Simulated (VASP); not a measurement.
**FeB2: single point with r2SCAN**

Crystal: FeB2.

```
Fe B
1.0
     3.04500    0.00000    0.00000
    -1.52250    2.63705    0.00000
     0.00000    0.00000    3.03500
Fe B
1 2
Direct
  0.00000 0.00000 0.00000
  0.66667 0.33333 0.50000
  0.33333 0.66667 0.50000
```

```json
{
  "Program": "VASP 6.6.1",
  "Task": "single point",
  "Functional": "r2SCAN",
  "Potentials or basis": "VASP PAW PBE potentials, release 64 (Fe, B)",
  "Cutoff": "900 eV",
  "k mesh": "7 × 7 × 6",
  "Occupations": "gaussian, width 0.02 eV",
  "Spin": "collinear spin, ferromagnetic start",
  "Starting moments": "[3.0, 0.0, 0.0] μB",
  "Further INCAR settings": "ADDGRID = False; ALGO = Normal; EDIFF = 1e-08"
}
```

```json
{
 "Pressure": "-5.1 GPa",
 "Band gap on the k mesh": "none (metal or under the smearing width)",
 "Net moment": "3.08 μB per cell",
 "Site moments": "Fe +2.90; B +0.11 μB",
 "Valence electrons inside the program's atomic spheres": "Fe 7.16; B 1.96"
}
```

Stress tensor (GPa, compression positive):
```
-10.87   0.00   0.00
  0.00 -10.87   0.00
  0.00   0.00   6.30
```

Levels at points of the mesh, in eV from the Fermi level:
Spin up:
```csv
k point,band 6,band 7,band 8,band 9,band 10,band 11,band 12,band 13
"(0.00, 0.00, 0.00)",-3.41,-2.08,0.55,0.55,4.93,4.93,6.81,7.34
"(0.00, 0.00, 0.50)",-4.16,-3.27,-0.83,-0.83,7.41,8.27,8.27,10.56
```
Spin down:
```tsv
k point	band 2	band 3	band 4	band 5	band 6	band 7	band 8	band 9
(0.00, 0.00, 0.00)	-2.96	-2.96	-2.42	-1.98	0.11	0.11	3.02	3.02
(0.00, 0.00, 0.50)	-9.48	-1.42	-1.42	-0.58	-0.58	-0.01	-0.01	1.15
```

Run time: 4.4 min on 1 thread of Intel(R) Xeon(R) Platinum 8559C (Emerald Rapids) (shared host), peak memory 0.22 GiB.

Caveat: the PAW data sets were made with another functional, which shifts forces and pressure a little; a cell with one magnetic atom can't hold antiferromagnetic order, which such compounds often take.
